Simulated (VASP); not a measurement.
# Gap, carriers and strain in TlBr, part 8 of 8

Aim: the gap of TlBr, the masses at its band edges and their response to strain. The start is a computed cell from the Materials Project.

VASP 6.6.1, plane waves and PAW; the level of theory is named at each step.

So far. Step 16 (Bands of the strained cell, strain along x 0.5 %): The run ends at a pressure of -2.44 GPa. Step 18 (Orbitals for bands with HSE06): At this level the gap is 2.18 eV on the k-mesh of the self-consistent run, which can miss the band edges.

## Step 19: Bands with HSE06

This step: HSE06; plane waves and PAW (Tl_d, Br) (VASP 6.6.1).

A quarter of screened exact exchange corrects much of the semilocal gap error; its cost forces a coarser mesh.

Input file INCAR:

```
SYSTEM = TlBr
PREC = Accurate
ENCUT = 400
EDIFF = 1E-06
NELM = 100
ISMEAR = 0
SIGMA = 0.02
LREAL = .FALSE.
ALGO = Normal
LHFCALC = .TRUE.
AEXX = 0.25
GGA = PE
HFSCREEN = 0.2
LASPH = .TRUE.
NBANDS = 16
PRECFOCK = Fast
LORBIT = 11
LWAVE = .FALSE.
LCHARG = .FALSE.
KPAR = 4
ISIF = 2
```

Input file POSCAR:

```
TlBr
1.0
    0.0000000000      3.3420420000      3.3420420000
    3.3420420000      0.0000000000      3.3420420000
    3.3420420000      3.3420420000      0.0000000000
Tl Br
1 1
Direct
    0.0000000000      0.0000000000      0.0000000000
    0.5000000000      0.5000000000      0.5000000000
```

Input file KPOINTS:

```
Automatic mesh
0
Gamma
4 4 4
0 0 0
```

Input file KPOINTS_OPT:

```
Line mode
8
Line-mode
Reciprocal
  0.00000000   0.00000000   0.00000000 GAMMA
  0.50000000   0.00000000   0.50000000 X

  0.50000000   0.00000000   0.50000000 X
  0.50000000   0.25000000   0.75000000 W

  0.50000000   0.25000000   0.75000000 W
  0.37500000   0.37500000   0.75000000 K

  0.37500000   0.37500000   0.75000000 K
  0.00000000   0.00000000   0.00000000 GAMMA

  0.00000000   0.00000000   0.00000000 GAMMA
  0.50000000   0.50000000   0.50000000 L

  0.50000000   0.50000000   0.50000000 L
  0.62500000   0.25000000   0.62500000 U

  0.62500000   0.25000000   0.62500000 U
  0.50000000   0.25000000   0.75000000 W

  0.50000000   0.25000000   0.75000000 W
  0.50000000   0.50000000   0.50000000 L

  0.50000000   0.50000000   0.50000000 L
  0.37500000   0.37500000   0.75000000 K

  0.62500000   0.25000000   0.62500000 U
  0.50000000   0.00000000   0.50000000 X
```

The projector-augmented-wave data sets are Tl_d and Br (LDA family, release 64).

The run starts from files that an earlier step left in the folder.

Launch:

```console
> mpirun -np 4 vasp_std
```

The program printed:

```text
[banner, memory and clock lines left out]
running    4 mpi-ranks, on    1 nodes
 distrk:  each k-point on    1 cores,    4 groups
 distr:  one band on    1 cores,    1 groups

 POSCAR found type information on POSCAR TlBr
 POSCAR found :  2 types and       2 ions
 [... a notice as in an earlier step ...]

 LDA part: xc-table for (Slater+PW92), standard interpolation
 found WAVECAR, reading the header
 POSCAR, INCAR and KPOINTS ok, starting setup
 FFT: planning ... GRIDC
 FFT: planning ... GRID_SOFT
 FFT: planning ... GRID
 reading WAVECAR
 the WAVECAR file was read successfully
 initial charge from wavefunction
 entering main loop
       N       E                     dE             d eps       ncg     rms          rms(c)
DAV:   1    -0.670989447713E+01   -0.67099E+01   -0.35235E-01   256   0.419E+00    0.886E-01
DAV:   2    -0.671100370997E+01   -0.11092E-02   -0.27575E-02   280   0.834E-01    0.477E-01
DAV:   3    -0.670959056718E+01    0.14131E-02   -0.31057E-03   328   0.386E-01    0.234E-01
DAV:   4    -0.670939417158E+01    0.19640E-03   -0.66625E-04   280   0.167E-01    0.132E-01
DAV:   5    -0.670935921387E+01    0.34958E-04   -0.82394E-05   296   0.626E-02    0.782E-02
DAV:   6    -0.670934473166E+01    0.14482E-04   -0.95761E-06   312   0.249E-02    0.445E-02
DAV:   7    -0.670934015918E+01    0.45725E-05   -0.36748E-06   296   0.143E-02    0.245E-02
DAV:   8    -0.670933920432E+01    0.95486E-06   -0.13630E-06   288   0.832E-03
   1 F= -.67093392E+01 E0= -.67093392E+01  d E =-.150534E-26
 Start KPOINTS_OPT (optional k-point list driver)
k-point batch [1-8\80]
       N       E                     dE             ncg
DAV:   1    -0.267982152606E+03   -0.23913E+04      264
DAV:   2    -0.113079973089E+04   -0.86282E+03      320
DAV:   3    -0.117328102245E+04   -0.42481E+02      304
DAV:   4    -0.117391411470E+04   -0.63309E+00      344
DAV:   5    -0.117391821674E+04   -0.41020E-02      336
DAV:   6    -0.117391826926E+04   -0.52522E-04      320
DAV:   7    -0.117391827043E+04   -0.11637E-05      304
DAV:   8    -0.117391827047E+04   -0.44455E-07      256
[...]
k-point batch [73-80\80]
       N       E                     dE             ncg
DAV:   1    -0.324083480426E+03   -0.46476E+04      272
DAV:   2    -0.115167231821E+04   -0.82759E+03      328
DAV:   3    -0.118917044814E+04   -0.37498E+02      320
DAV:   4    -0.118963865131E+04   -0.46820E+00      352
DAV:   5    -0.118964164025E+04   -0.29889E-02      328
DAV:   6    -0.118964168001E+04   -0.39762E-04      328
DAV:   7    -0.118964168098E+04   -0.96619E-06      312
```

The job ended after 11 min (4 MPI ranks of AMD EPYC 7R43, shared host; peak memory 1.1 GiB).

OUTCAR, selected parts (step 19):

```text
   k-points           NKPTS =      8   k-points in BZ     NKDIM =     64   number of bands    NBANDS=     16

   NELECT =      20.0000    total number of electrons

  exchange ACFDT corr.  =         0.00000000  see jH, gK, PRB 81, 115126

 E-fermi :   1.0886

 k-point     1 :       0.0000    0.0000    0.0000
  band No.  band energies     occupation
    ...
      6     -10.4379      2.00000
      7      -3.3336      2.00000
      8      -1.0045      2.00000
      9      -1.0045      2.00000
     10      -1.0045      2.00000
     11       8.1567      0.00000
     12       8.1567      0.00000
     13       8.1567      0.00000
     14       9.9717      0.00000
     15       9.9717      0.00000
    ...

  Total        0.2380408      0.2380408      0.2380408      0.0000000     -0.0000000      0.0000000
  in kB        5.1085337      5.1085337      5.1085337      0.0000000     -0.0000000      0.0000000
  external PRESSURE =       5.1085337 kB  Pullay stress =       0.0000000 kB

 POSITION                                       TOTAL-FORCE (eV/Angst)
 -----------------------------------------------------------------------------------
      0.00000      0.00000      0.00000        -0.000000     -0.000000     -0.000000
      3.34204      3.34204      3.34204         0.000000      0.000000      0.000000
 -----------------------------------------------------------------------------------
    total drift:                               -0.000006     -0.000010     -0.000008

  FREE ENERGIE OF THE ION-ELECTRON SYSTEM (eV)
  ---------------------------------------------------
  free  energy   TOTEN  =        -6.7093392043 eV

  energy  without entropy=       -6.7093392043  energy(sigma->0) =       -6.70933920

[... 7 parts as in an earlier step ...]

[... 9 further parts left out ...]
```

The k-mesh is coarse for exact exchange; levels may shift by about 0.1 eV on a finer one.

Numbers from this step:

| Item | Value |
| --- | --- |
| SCF cycles | 8 |
| free energy (TOTEN) | -6.709 eV |
| Fermi energy | 1.089 eV |
| pressure | 0.5109 GPa |
| least gap on mesh and path | 2.897 eV |
| least direct gap on mesh and path | 2.897 eV |
| valence top at k | 0.5, 0.5, 0.5 |
| least direct gap at k | 0.5, 0.5, 0.5 |

The electronic bands at the labelled points (eV, zero at the valence-band top; v1 is the highest filled band, c1 the lowest empty one):

| point | v4 | v3 | v2 | v1 | c1 | c2 | c3 | c4 |
| --- | --- | --- | --- | --- | --- | --- | --- | --- |
| Γ | -4.27 | -1.95 | -1.95 | -1.95 | 7.22 | 7.22 | 7.22 | 9.03 |
| 0.43 of the way | -4.77 | -2.15 | -2.15 | -1.09 | 4.54 | 6.72 | 6.72 | 7.60 |
| X | -3.97 | -3.34 | -2.49 | -2.49 | 6.09 | 6.63 | 6.93 | 6.93 |
| 0.43 of the way | -4.30 | -3.25 | -2.59 | -1.87 | 6.00 | 6.03 | 6.13 | 7.88 |
| W | -4.62 | -2.93 | -2.93 | -1.00 | 4.75 | 5.90 | 5.90 | 9.93 |
| 0.43 of the way | -4.65 | -3.05 | -2.65 | -1.15 | 4.84 | 5.92 | 5.92 | 9.04 |
| K | -4.70 | -3.11 | -2.23 | -1.49 | 4.96 | 5.94 | 6.06 | 8.34 |
| 0.43 of the way | -5.13 | -2.42 | -1.77 | -0.53 | 3.78 | 5.30 | 5.95 | 9.96 |
| Γ | -4.27 | -1.95 | -1.95 | -1.95 | 7.22 | 7.22 | 7.22 | 9.03 |
| 0.43 of the way | -4.88 | -1.89 | -1.89 | -1.15 | 4.94 | 6.09 | 6.09 | 8.77 |
| L | -5.52 | -1.80 | -1.80 | 0.00 | 2.90 | 5.01 | 5.01 | 9.81 |
| 0.57 of the way | -5.19 | -2.50 | -2.00 | -0.77 | 3.88 | 5.47 | 5.62 | 9.48 |
| U | -4.70 | -3.11 | -2.23 | -1.49 | 4.96 | 5.94 | 6.06 | 8.34 |
| 0.43 of the way | -4.67 | -3.07 | -2.51 | -1.25 | 4.89 | 5.93 | 5.96 | 8.77 |
| W | -4.62 | -2.93 | -2.93 | -1.00 | 4.75 | 5.90 | 5.90 | 9.93 |
| 0.43 of the way | -5.09 | -2.55 | -2.27 | -0.79 | 4.04 | 5.61 | 5.69 | 9.90 |
| L | -5.52 | -1.80 | -1.80 | 0.00 | 2.90 | 5.01 | 5.01 | 9.81 |
| 0.57 of the way | -5.19 | -2.50 | -2.00 | -0.77 | 3.88 | 5.47 | 5.62 | 9.48 |
| K | -4.70 | -3.11 | -2.23 | -1.49 | 4.96 | 5.94 | 6.06 | 8.34 |
| jump to U | -4.70 | -3.11 | -2.23 | -1.49 | 4.96 | 5.94 | 6.06 | 8.34 |
| 0.57 of the way | -4.18 | -3.30 | -2.44 | -2.22 | 6.06 | 6.09 | 6.72 | 7.34 |
| X | -3.97 | -3.34 | -2.49 | -2.49 | 6.09 | 6.63 | 6.93 | 6.93 |

Of the projections kept (Tl, Br), the largest for each band there; the rest of the weight can lie on other orbitals:

| point | v4 | v3 | v2 | v1 | c1 | c2 | c3 | c4 |
| --- | --- | --- | --- | --- | --- | --- | --- | --- |
| Γ | Tl 0.90 | Br 0.98 | Br 0.97 | Br 0.98 | Tl 0.91 | Tl 0.91 | Tl 0.91 | Br 0.58 |
| X | Tl 0.98 | Br 0.90 | Br 0.94 | Br 0.94 | Br 0.58 | Tl 0.52 | Tl 0.70 | Tl 0.70 |
| W | Tl 0.83 | Br 0.92 | Br 0.92 | Br 0.73 | Tl 0.88 | Br 0.53 | Br 0.53 | Tl 0.72 |
| K | Tl 0.80 | Br 0.91 | Br 0.95 | Br 0.65 | Tl 0.63 | Br 0.55 | Tl 0.75 | Tl 0.68 |
| Γ | Tl 0.90 | Br 0.98 | Br 0.97 | Br 0.98 | Tl 0.91 | Tl 0.91 | Tl 0.91 | Br 0.58 |
| L | Tl 0.73 | Br 0.97 | Br 0.97 | Br 0.59 | Tl 0.78 | Tl 0.90 | Tl 0.90 | Br 0.58 |

The electronic bands as a text plot (rows in eV, shown from -5.5 to 6.9 only):

```
    6.6 | +++++++++            +++ ++                          ++
    6.1 |        ++++++++++ ++++     +        ++++++         ++++
    5.6 |       +   +     ++  ++    + +     ++      ++    +++
    5.1 |  +   +     + +++ +++       + ++++++  ++     +++++   +
    4.6 |   +++       +       +               +  ++++        +
    4.0 |                 + ++        +      +             ++
    3.5 |                  +           +    +        ++   +
    3.0 |                               ++++           +++
    2.5 |
    2.0 |
    1.5 |
    0.9 |
    0.4 |
   -0.1 |                               ****          ****
   -0.6 |                  ****       **    *        *    **
   -1.1 |  ****      **** *    *     *       ** *****       **
   -1.6 | *        **    * ******* *********   *      ****    *
   -2.2 |*******  *     *** *********      *****     **   ******
   -2.7 |       ********  **                 *  *****      **  **
   -3.2 |        *********                    ****           ****
   -3.7 |        *
   -4.2 |**     * ***           ****                           **
   -4.7 |  *****     ******   **    **        *******        **
   -5.3 |                  ***        ********       ********
         Γ       X    W  K        Γ      L     U  W     L   K|U X
```

At this level the gap is 2.90 eV.

## Step 20: Results

- gap, LDA: 1.93 eV
- gap with spin-orbit coupling: 1.75 eV
- gap, HSE06 without spin-orbit coupling: 2.90 eV
- electron masses, over edge bands and x, y, z, with spin-orbit coupling: 0.30 to 0.30 electron masses
- hole masses, over edge bands and x, y, z, with spin-orbit coupling: 0.38 to 0.38 electron masses
- mean electronic dielectric constant: 5.12

In this Fm-3m structure, which need not be the stable phase, the LDA gap is 1.93 eV and direct. Spin-orbit coupling changes the gap by -0.18 eV. HSE06, on a coarser mesh, gives 2.90 eV, 0.97 eV more. The two step lengths give masses within 1 % of each other, so the edges are near parabolic along x, y and z; other directions were not tested. Stretching all axes by 0.5 % moves the gap by +50 meV. Where a small direct gap sets a mass, a semilocal functional that makes the gap too small makes the mass too light; phonons, excitons and temperature are left out.

[Lines on the potential files, build, host, timing and source positions are cut from VASP's logs without a mark.]

[Logs are printed without paths, hosts, clocks, repeated set-up lines and the standing remarks that a program may print on its own settings, such as how far it seeks lower states.]

[Hosts, paths, dates, database ids (printed as entryN), source tags and the programs' standing remarks are cut or masked in the printed files.]

[In band tables of VASP the shares of atoms and orbitals are scaled to a sum of 1 inside the atoms' spheres.]
